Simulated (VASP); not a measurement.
# The (0 0 1) face of CaGe2 in VASP, part 3 of 3

Aim: model the (0 0 1) face of CaGe2 by a slab and find how far its highest filled level lies below the vacuum. The start is a computed cell from the Materials Project.

VASP 6.6.1; PBEsol; plane waves and PAW (Ca_pv, Ge).

So far. Step 2 (Surface relaxation): The run ended after 18 ionic steps, 0.033 eV below its first step, once the forces on the free atoms met EDIFFG = -0.03. Step 3 (Potential and states of the slab): The vacuum level lies 3.40 eV above the Fermi level at the upper face; the two faces differ by 0.04 eV, the step that the slab's dipole of -0.003 e·Å makes.

**4. Tunnelling image, filled states within 1.5 eV**

A partial density over this window, at constant height above the top atom, is the Tersoff-Hamann picture of a tunnelling image.

Input file INCAR:

```
SYSTEM = Ca2Ge3
PREC = Normal
ENCUT = 300
EDIFF = 1E-05
NELM = 120
ISMEAR = 1
SIGMA = 0.1
LREAL = .FALSE.
ALGO = Fast
GGA = PS
NBANDS = 52
LWAVE = .FALSE.
LCHARG = .FALSE.
ISTART = 1
LPARD = .TRUE.
NBMOD = -3
EINT = -1.5 0
LSEPB = .FALSE.
LSEPK = .FALSE.
```

Input file POSCAR:

```
Ca2Ge3
1.0
    4.0492757541      0.0000000000      0.0000000000
   -2.0246378771      3.5067756700      0.0000000000
    0.0000000000      0.0000000000     30.3883686511
Ca Ge
4 6
Direct
    0.0000000000      0.0000000000      0.2468049600
    0.6666666700      0.3333333300      0.4190385600
    0.6666666700      0.3333333300      0.5764037115
    0.3333333300      0.6666666700      0.7446081293
    0.6666666700      0.3333333300      0.3143697300
    0.0000000000      0.0000000000      0.3514737900
    0.3333333300      0.6666666700      0.4827919400
    0.0000000000      0.0000000000      0.5158107430
    0.3333333300      0.6666666700      0.6435201152
    0.6666666700      0.3333333300      0.6800617450
```

Input file KPOINTS:

```
Automatic mesh
0
Gamma
6 6 1
0 0 0
```

Potentials, in the order of the species: Ca_pv and Ge (PBE family, release 64).

The run starts from files that an earlier step left in the folder.

The run is started by

```
> mpirun -np 4 vasp_std
```

Log:

```text
[banner, memory and clock lines left out]
running    4 mpi-ranks, on    1 nodes
 distrk:  each k-point on    4 cores,    1 groups
 distr:  one band on    1 cores,    4 groups

 POSCAR found type information on POSCAR CaGe
 POSCAR found :  2 types and      10 ions
|                                                                             |
|               ----> ADVICE to this user running VASP <----                  |
|                                                                             |
|     You enforced a specific xc type in the INCAR file but a different       |
|     [... a line on the potential file left out ...]
|     I HOPE YOU KNOW WHAT YOU ARE DOING!                                     |
|                                                                             |

 LDA part: xc-table for (Slater+PW92), standard interpolation
 found WAVECAR, reading the header
 POSCAR, INCAR and KPOINTS ok, starting setup
 FFT: planning ... GRIDC
 FFT: planning ... GRID_SOFT
 FFT: planning ... GRID
 reading WAVECAR
 the WAVECAR file was read successfully
Calculating partial charge density.
NDMOD =  -3
Energy range w.r.t. Fermi energy from INCAR:   -1.500   0.000
Efermi =    0.967
No KPOINTS given: use all of them.

*****************************************************
* Parameters from pardens
*****************************************************

NBMOD is set to  -3
Selected energy range (EINT)   -0.5326   0.9674
Selected all k-points to calculate charge density.
k-point no.    1; bands inside the range    8
  21  22  23  24  25  26  27  28
k-point no.    2; bands inside the range    4
  25  26  27  28
k-point no.    3; bands inside the range    4
  26  27  28  29
k-point no.    4; bands inside the range    2
  28  29
k-point no.    5; bands inside the range    4
  26  27  28  29
k-point no.    6; bands inside the range    0

k-point no.    7; bands inside the range    0

Finished calculating partial charge density.
VASP will stop now.
```

Run time: 2.4 s. Hardware: 4 MPI ranks of Intel Xeon Platinum 8259CL at 2.50GHz (Skylake/Cascade Lake), shared host.

OUTCAR, selected parts (step 4):

```text
The static configuration has the point symmetry C_3v.

 Found      7 irreducible k-points:

   NELECT =      56.0000    total number of electrons

[... 8 parts as in an earlier step ...]
```

Local density of states in the window along a and b. Constant height, 2.5 Å above the top atom.

Ten even steps from '_' (3.88 × 1e-3 e/Å³) to '@' (4.71 × 1e-3 e/Å³), each cell a mean:
```
@@@@@@@@@@%%%%####**++++====----------------====++****####%%%%@@@@@@@@@@
@@@@@@%%%%%%####**++++====----------------====++++**####%%%%%%@@@@@@@@@@
@@%%%%%%######**++++====----------------====++++****####%%%%%%@@@@@@@@@@
%%%%######****++++====--------::--------====++++****######%%%%%%%%%%%%%%
####******++++++====------::::::------======++++******##################
****++++++======------::::::::::::------====++++++**********************
++++========------::::::::::::::::------======++++++++++++++++++++++++++
======----------::::::::::::::::----------==============================
--------------::::::::::::::::::----------------------------------------
------------------------------------------::::::::::::::::::::::::::::::
::::--------------------------------::::::::::..................::::::::
::----------============----------::::::..........________........::::::
----========================----::::::......________________......::::::
======++++++++++++++++======----::::......__________________....::::----
++++++**************++++====----::::....__________________....::::----==
++****##########******++====----::......________________....::----====++
########%%########****++++==----::......____________....::::--====++++**
%%%%%%%%%%%%%%####****++++==----::......________....::::----==++++**####
%%@@@@@@@@%%%%%%####**++++==----::::............::::::--====++****##%%%%
@@@@@@@@@@@@%%%%####**++++==----::::::......::::::--====++****####%%%%@@
@@@@@@@@@@@@%%%%##****++====----::::::::::::::----==++++****##%%%%@@@@@@
@@@@@@@@@@%%%%####****++====------::::::::----====++++**####%%%%@@@@@@@@
```
Columns: along a (fractional) from 0 to 0.972; rows upwards: along b (fractional) from 0 to 0.972.

Partial charge density in the ca plane at fractional y = 0.333, with atoms of Ca and Ge within 0.2 Å of it. It is the smooth field of the valence electrons, not physical close to the nuclei.

Values in units of 1e-2 Å⁻³, 6 rows by 16 columns, each cell a mean:
```
0.0 0.0 0.0 0.1 0.4 1.2 1.8 1.7 3.2 3.2 2.0 1.1 1.2 0.6 0.6 0.6
0.0 0.0 0.0 0.1 0.4 1.1 1.5 1.8 4.2 0.6 1.9 1.2 3.3 0.9 0.4 0.5
0.0 0.0 0.0 0.1 0.4 1.1 1.6 1.7 4.2 1.8 1.9 1.1 2.6 0.7 0.4 0.5
0.0 0.0 0.0 0.1 0.4 1.2 1.9 1.7 2.5 2.9 2.0 1.2 1.0 0.7 0.8 0.8
0.0 0.0 0.0 0.1 0.4 1.3 2.3 1.7 0.9 1.5 1.9 1.5 1.1 1.2 1.5 1.4
0.0 0.0 0.0 0.1 0.4 1.3 2.2 1.7 1.2 1.7 1.9 1.4 1.1 1.1 1.4 1.3
```
Columns run along c (16.0 Å, from fractional 0.02 to 0.54 of the cell), rows up along a (4.0 Å). Atoms in or near the plane, at fractional coordinates: Ca at (0.42, 0.67), Ge at (0.31, 0.67).

Shared out to the nearest atoms, the partial charge density (by size) has 55 % on Ge; its largest share on one atom is 17 % (Ca1), and it takes 7 of the 10 atoms to pass 80 %.

Between its 5th and 95th percentile the partial density varies by a factor of 1.2, which sets the contrast of the image.

**5. Tunnelling image, empty states within 1.5 eV**

A partial density over this window, at constant height above the top atom, is the Tersoff-Hamann picture of a tunnelling image.

INCAR, as its differences from that of step 4:

```diff
@@ -16,3 +16,3 @@
 NBMOD = -3
-EINT = -1.5 0
+EINT = 0 1.5
 LSEPB = .FALSE.
```

POSCAR is that of step 4.

KPOINTS is that of step 4.

The WAVECAR or CHGCAR of an earlier step is read.

The run is started by

```
> mpirun -np 4 vasp_std
```

Log:

```text
 LDA part: xc-table for (Slater+PW92), standard interpolation
 found WAVECAR, reading the header
 POSCAR, INCAR and KPOINTS ok, starting setup
 FFT: planning ... GRIDC
 FFT: planning ... GRID_SOFT
 FFT: planning ... GRID
 reading WAVECAR
 the WAVECAR file was read successfully
Calculating partial charge density.
NDMOD =  -3
Energy range w.r.t. Fermi energy from INCAR:    0.000   1.500
Efermi =    0.967
No KPOINTS given: use all of them.

NBMOD is set to  -3
Selected energy range (EINT)    0.9674   2.4674
Selected all k-points to calculate charge density.
k-point no.    1; bands inside the range    6
  29  30  31  32  33  34
k-point no.    2; bands inside the range    5
  29  30  31  32  33
k-point no.    3; bands inside the range    5
  30  31  32  33  34
k-point no.    4; bands inside the range    5
  30  31  32  33  34
k-point no.    5; bands inside the range    4
  30  31  32  33
k-point no.    6; bands inside the range    6
  28  29  30  31  32  33
k-point no.    7; bands inside the range    6
  28  29  30  31  32  33
Finished calculating partial charge density.
VASP will stop now.

[... 3 parts as in an earlier step ...]
```

Wall time 2.2 s (4 MPI ranks).

OUTCAR, selected parts (step 5):

```text
   NELECT =      56.0000    total number of electrons

[... 8 parts as in an earlier step ...]

[... 2 further parts left out ...]
```

Local density of states in the window along a and b. Constant height, 2.5 Å above the top atom.

Values in units of 1e-2 e/Å³, 12 rows by 16 columns, each cell a mean:
```
1.1 1.1 1.1 1.1 1.1 1.1 1.1 1.1 1.1 1.1 1.1 1.1 1.1 1.1 1.1 1.1
1.1 1.1 1.1 1.0 1.0 1.0 1.0 1.0 1.0 1.0 1.0 1.1 1.1 1.1 1.1 1.1
1.1 1.1 1.0 1.0 1.0 0.9 0.9 0.9 1.0 1.0 1.0 1.1 1.1 1.1 1.1 1.1
1.1 1.1 1.0 1.0 0.9 0.9 0.9 0.9 1.0 1.0 1.1 1.1 1.1 1.2 1.1 1.1
1.1 1.0 1.0 0.9 0.9 0.9 0.9 1.0 1.0 1.1 1.1 1.2 1.2 1.2 1.2 1.1
1.1 1.0 1.0 0.9 0.9 1.0 1.0 1.0 1.1 1.2 1.2 1.2 1.2 1.2 1.2 1.2
1.1 1.0 1.0 1.0 1.0 1.0 1.1 1.1 1.2 1.2 1.2 1.3 1.3 1.2 1.2 1.2
1.1 1.1 1.0 1.0 1.1 1.1 1.1 1.2 1.2 1.3 1.3 1.3 1.3 1.2 1.2 1.1
1.1 1.1 1.1 1.1 1.1 1.1 1.2 1.2 1.2 1.3 1.3 1.3 1.2 1.2 1.2 1.1
1.1 1.1 1.1 1.1 1.1 1.2 1.2 1.2 1.2 1.2 1.2 1.2 1.2 1.2 1.1 1.1
1.1 1.1 1.1 1.1 1.1 1.2 1.2 1.2 1.2 1.2 1.2 1.2 1.2 1.1 1.1 1.1
1.1 1.1 1.1 1.1 1.1 1.1 1.1 1.1 1.1 1.1 1.1 1.1 1.1 1.1 1.1 1.1
```
Columns: along a (fractional) from 0 to 0.972; rows upwards: along b (fractional) from 0 to 0.972.

Partial charge density in the ca plane at fractional y = 0.333, with atoms of Ca and Ge within 0.2 Å of it. It is the smooth field of the valence electrons, not physical close to the nuclei.

Ten steps, logarithmic in the rise over the least value, from '0' (-0.01 Å⁻³) to '9' (0.19 Å⁻³), each cell a mean:
```
33333333333445667777666666555666666666666666
33333333333445667777666666776666677766666666
33333333333445667776655655677666899876666666
33333333333445667776655540687767899976666666
33333333333445667777655655777666789876666666
33333333333445667777666666666666677766666666
33333333333445667777766666555666666666665666
33333333333445667777776665556666666655555555
33333333333445567777777655556666666555555555
33333333333445567777776665556666666555555555
33333333333445667777776665555666666655555555
```
Columns run along c (16.0 Å, from fractional 0.02 to 0.54 of the cell), rows up along a (4.0 Å). Atoms in or near the plane, at fractional coordinates: Ca at (0.42, 0.67), Ge at (0.31, 0.67).

Shared out to the nearest atoms, the partial charge density (by size) has 64 % on Ca; its largest share on one atom is 24 % (Ca1), and it takes 7 of the 10 atoms to pass 80 %.

Between its 5th and 95th percentile the partial density varies by a factor of 1.3, which sets the contrast of the image.

**6. Derived quantities**

This step: slab, PBEsol; plane waves and PAW (VASP 6.6.1).

Derived from the runs above.

**7. Slab, other settings: SIGMA = 0.02**

This step: PBEsol; plane waves and PAW (Ca_pv, Ge) (VASP 6.6.1).

The run is repeated with some settings moved, to see what they change.

Input file INCAR:

```
SYSTEM = Ca2Ge3
PREC = Normal
ENCUT = 300
EDIFF = 1E-06
NELM = 120
ISMEAR = 1
SIGMA = 0.02
LREAL = .FALSE.
ALGO = Fast
GGA = PS
NBANDS = 38
LORBIT = 11
LWAVE = .FALSE.
LCHARG = .FALSE.
KPAR = 4
IDIPOL = 3
LDIPOL = .TRUE.
DIPOL = 0.5 0.5 0.497
LVHAR = .TRUE.
LVACPOTAV = .TRUE.
NELMIN = 4
```

Input file POSCAR:

```
Ca2Ge3
1.0
    4.0492757541      0.0000000000      0.0000000000
   -2.0246378771      3.5067756700      0.0000000000
    0.0000000000      0.0000000000     30.3883686511
Ca Ge
4 6
Selective dynamics
Direct
    0.0000000000      0.0000000000      0.2468049600  F F F
    0.6666666700      0.3333333300      0.4190385600  F F F
    0.6666666700      0.3333333300      0.5764037115  T T T
    0.3333333300      0.6666666700      0.7446081293  T T T
    0.6666666700      0.3333333300      0.3143697300  F F F
    0.0000000000      0.0000000000      0.3514737900  F F F
    0.3333333300      0.6666666700      0.4827919400  F F F
    0.0000000000      0.0000000000      0.5158107430  T T T
    0.3333333300      0.6666666700      0.6435201152  T T T
    0.6666666700      0.3333333300      0.6800617450  T T T
```

KPOINTS is that of step 5.

The run is started by

```
> mpirun -np 4 vasp_std
```

Log:

```text
[banner, memory and clock lines left out]
running    4 mpi-ranks, on    1 nodes
 distrk:  each k-point on    1 cores,    4 groups
 distr:  one band on    1 cores,    1 groups

 POSCAR found type information on POSCAR CaGe
 POSCAR found :  2 types and      10 ions
 [... a notice as in an earlier step ...]

 LDA part: xc-table for (Slater+PW92), standard interpolation
 POSCAR, INCAR and KPOINTS ok, starting setup
 FFT: planning ... GRIDC
 FFT: planning ... GRID_SOFT
 FFT: planning ... GRID
 WAVECAR not read
 entering main loop
       N       E                     dE             d eps       ncg     rms          rms(c)
DAV:   1     0.504131735159E+03    0.50413E+03   -0.15665E+04   632   0.115E+03
DAV:   2     0.523907754210E+02   -0.45174E+03   -0.44031E+03   532   0.379E+02
DAV:   3    -0.366751702553E+02   -0.89066E+02   -0.87393E+02   734   0.159E+02
DAV:   4    -0.433407116584E+02   -0.66655E+01   -0.65583E+01   784   0.483E+01
DAV:   5    -0.436089759933E+02   -0.26826E+00   -0.26378E+00   800   0.949E+00    0.574E+00
RMM:   6    -0.437916504779E+02   -0.18267E+00   -0.96509E+00   844   0.105E+01    0.445E+00
RMM:   7    -0.523601417774E+02   -0.85685E+01   -0.68032E+00   869   0.766E+00    0.768E+00
RMM:   8    -0.416892198133E+02    0.10671E+02   -0.12245E+00   824   0.507E+00    0.280E+00
RMM:   9    -0.415527573309E+02    0.13646E+00   -0.81215E-01   833   0.296E+00    0.143E+00
RMM:  10    -0.417187009843E+02   -0.16594E+00   -0.57830E-01   912   0.213E+00    0.158E+00
RMM:  11    -0.413875343422E+02    0.33117E+00   -0.94566E-02   852   0.144E+00    0.549E-01
RMM:  12    -0.413791969683E+02    0.83374E-02   -0.34675E-02   900   0.795E-01    0.384E-01
RMM:  13    -0.413726225085E+02    0.65745E-02   -0.15012E-02   844   0.514E-01    0.171E-01
RMM:  14    -0.413709871750E+02    0.16353E-02   -0.42711E-03   877   0.297E-01    0.106E-01
RMM:  15    -0.413721625329E+02   -0.11754E-02   -0.11972E-03   916   0.159E-01    0.144E-01
RMM:  16    -0.413704368163E+02    0.17257E-02   -0.85867E-04   913   0.116E-01    0.466E-02
RMM:  17    -0.413705248211E+02   -0.88005E-04   -0.45281E-04   945   0.577E-02    0.420E-02
RMM:  18    -0.413705039118E+02    0.20909E-04   -0.17161E-04   882   0.437E-02    0.204E-02
RMM:  19    -0.413705245853E+02   -0.20673E-04   -0.48821E-05   856   0.239E-02    0.195E-02
RMM:  20    -0.413705455348E+02   -0.20950E-04   -0.38054E-05   766   0.221E-02    0.201E-02
RMM:  21    -0.413705264676E+02    0.19067E-04   -0.11277E-05   735   0.149E-02    0.477E-03
RMM:  22    -0.413705328398E+02   -0.63722E-05   -0.88531E-06   665   0.105E-02    0.719E-03
RMM:  23    -0.413705289371E+02    0.39027E-05   -0.35595E-06   626   0.897E-03    0.504E-03
RMM:  24    -0.413705284483E+02    0.48882E-06   -0.13585E-06   499   0.653E-03
 [... a notice as in an earlier step ...]

   1 F= -.41370528E+02 E0= -.41370355E+02  d E =-.521348E-03
```

Run time: 27 s. Hardware: 4 MPI ranks; peak memory 0.89 GiB.

OUTCAR, selected parts (step 7):

```text
   NELECT =      56.0000    total number of electrons

 dipolmoment           0.000000      0.000000     -0.004721 electrons x Angstroem

 E-fermi :   0.9985

 k-point     1 :       0.0000    0.0000    0.0000
  band No.  band energies     occupation
    ...
     24       0.2393      2.00000
     25       0.2393      2.00000
     26       0.3551      2.00000
     27       0.3551      2.00000
     28       0.5461      2.00000
     29       1.2523     -0.00000
     30       1.3185     -0.00000
     31       1.4721      0.00000
     32       1.7273      0.00000
     33       2.1063      0.00000
    ...

  Total       -2.7168818     -2.7168818     -1.6389352      0.0000000      0.0000000      0.0000000
  in kB      -10.0876176    -10.0876176     -6.0852672      0.0000000      0.0000000      0.0000000
  external PRESSURE =      -8.7535008 kB  Pullay stress =       0.0000000 kB

 POSITION                                       TOTAL-FORCE (eV/Angst)
 -----------------------------------------------------------------------------------
      0.00000      0.00000      7.50000         0.000000      0.000000      0.291871
      2.02464      1.16893     12.73390         0.000000     -0.000000      0.076496
      2.02464      1.16893     17.51597         0.000000      0.000000     -0.008068
     -0.00000      2.33785     22.62743        -0.000000     -0.000000     -0.012039
      2.02464      1.16893      9.55318         0.000000     -0.000000     -0.007289
      0.00000      0.00000     10.68072        -0.000000     -0.000000     -0.170081
     -0.00000      2.33785     14.67126         0.000000     -0.000000     -0.183281
      0.00000      0.00000     15.67465        -0.000000     -0.000000     -0.009132
     -0.00000      2.33785     19.55553        -0.000000      0.000000      0.066320
      2.02464      1.16893     20.66597        -0.000000      0.000000     -0.044797
 -----------------------------------------------------------------------------------
    total drift:                               -0.000001     -0.000001      0.001225

  FREE ENERGIE OF THE ION-ELECTRON SYSTEM (eV)
  ---------------------------------------------------
  free  energy   TOTEN  =       -41.3705284483 eV

  energy  without entropy=      -41.3700071001  energy(sigma->0) =      -41.37035467

 vacuum level on the upper side and lower side of the slab         4.307         4.371

[... 8 parts as in an earlier step ...]

[... 9 further parts left out ...]
```

NELMIN acts on the way to self-consistency or on speed; a fully converged result doesn't depend on them, though slow mixing can meet EDIFF with the stress still off.

This step gave:

```
electronic cycles                          : 24
Fermi energy                               : 0.9985 eV
dipole moment                              : 0, 0, -0.004721 e·Å
vacuum levels                              : 4.307, 4.371 eV
work functions of the upper and lower face : 3.309, 3.373 eV
```

Force by atom:

```csv
atom,x (eV/Å),y (eV/Å),z (eV/Å),size
Ca1,0.000,0.000,0.292,0.292
Ca2,0.000,0.000,0.076,0.076
Ca3,0.000,0.000,-0.008,0.008
Ca4,0.000,0.000,-0.012,0.012
Ge5,0.000,0.000,-0.007,0.007
Ge6,0.000,0.000,-0.170,0.170
Ge7,0.000,0.000,-0.183,0.183
Ge8,0.000,0.000,-0.009,0.009
Ge9,0.000,0.000,0.066,0.066
Ge10,0.000,0.000,-0.045,0.045
```

Settings moved on purpose: NELMIN = 4 and SIGMA = 0.02.

Against the run that it repeats, NBANDS also differs.

Side by side:

```csv
quantity,this run,the run it repeats,difference
energy at zero smearing (eV),-41.370,-41.373,0.00243
free energy (TOTEN) (eV),-41.371,-41.372,0.00184
Fermi energy (eV),0.9985,0.9674,0.0311
electronic cycles,24,21,3
```

The total energy moves by 0.2 meV an atom.

**8. What came out**

```yaml
work_function_of_the_slab: 3.40 eV
```

The work function is 3.40 eV at the upper face and 3.44 eV at the lower, which was held as cut. The slab's composition differs from the bulk's (CaGe2). The atom that ends on top (Ca) moved inwards by 0.26 Å. The program warned about the flatness of the vacuum, which adds doubt to these levels. The cell in the plane was kept as given and was not relaxed here.

[Lines on the potential files, build, host, timing and source positions are cut from VASP's logs without a mark.]

[Logs are printed without paths, hosts, clocks, repeated set-up lines and the standing remarks that a program may print on its own settings, such as how far it seeks lower states.]

[Hosts, paths, dates, database ids (printed as entryN), source tags and the programs' standing remarks are cut or masked in the printed files.]

[In band tables of VASP the shares of atoms and orbitals are scaled to a sum of 1 inside the atoms' spheres.]

[Runs that stopped without an error message from VASP are left out.]
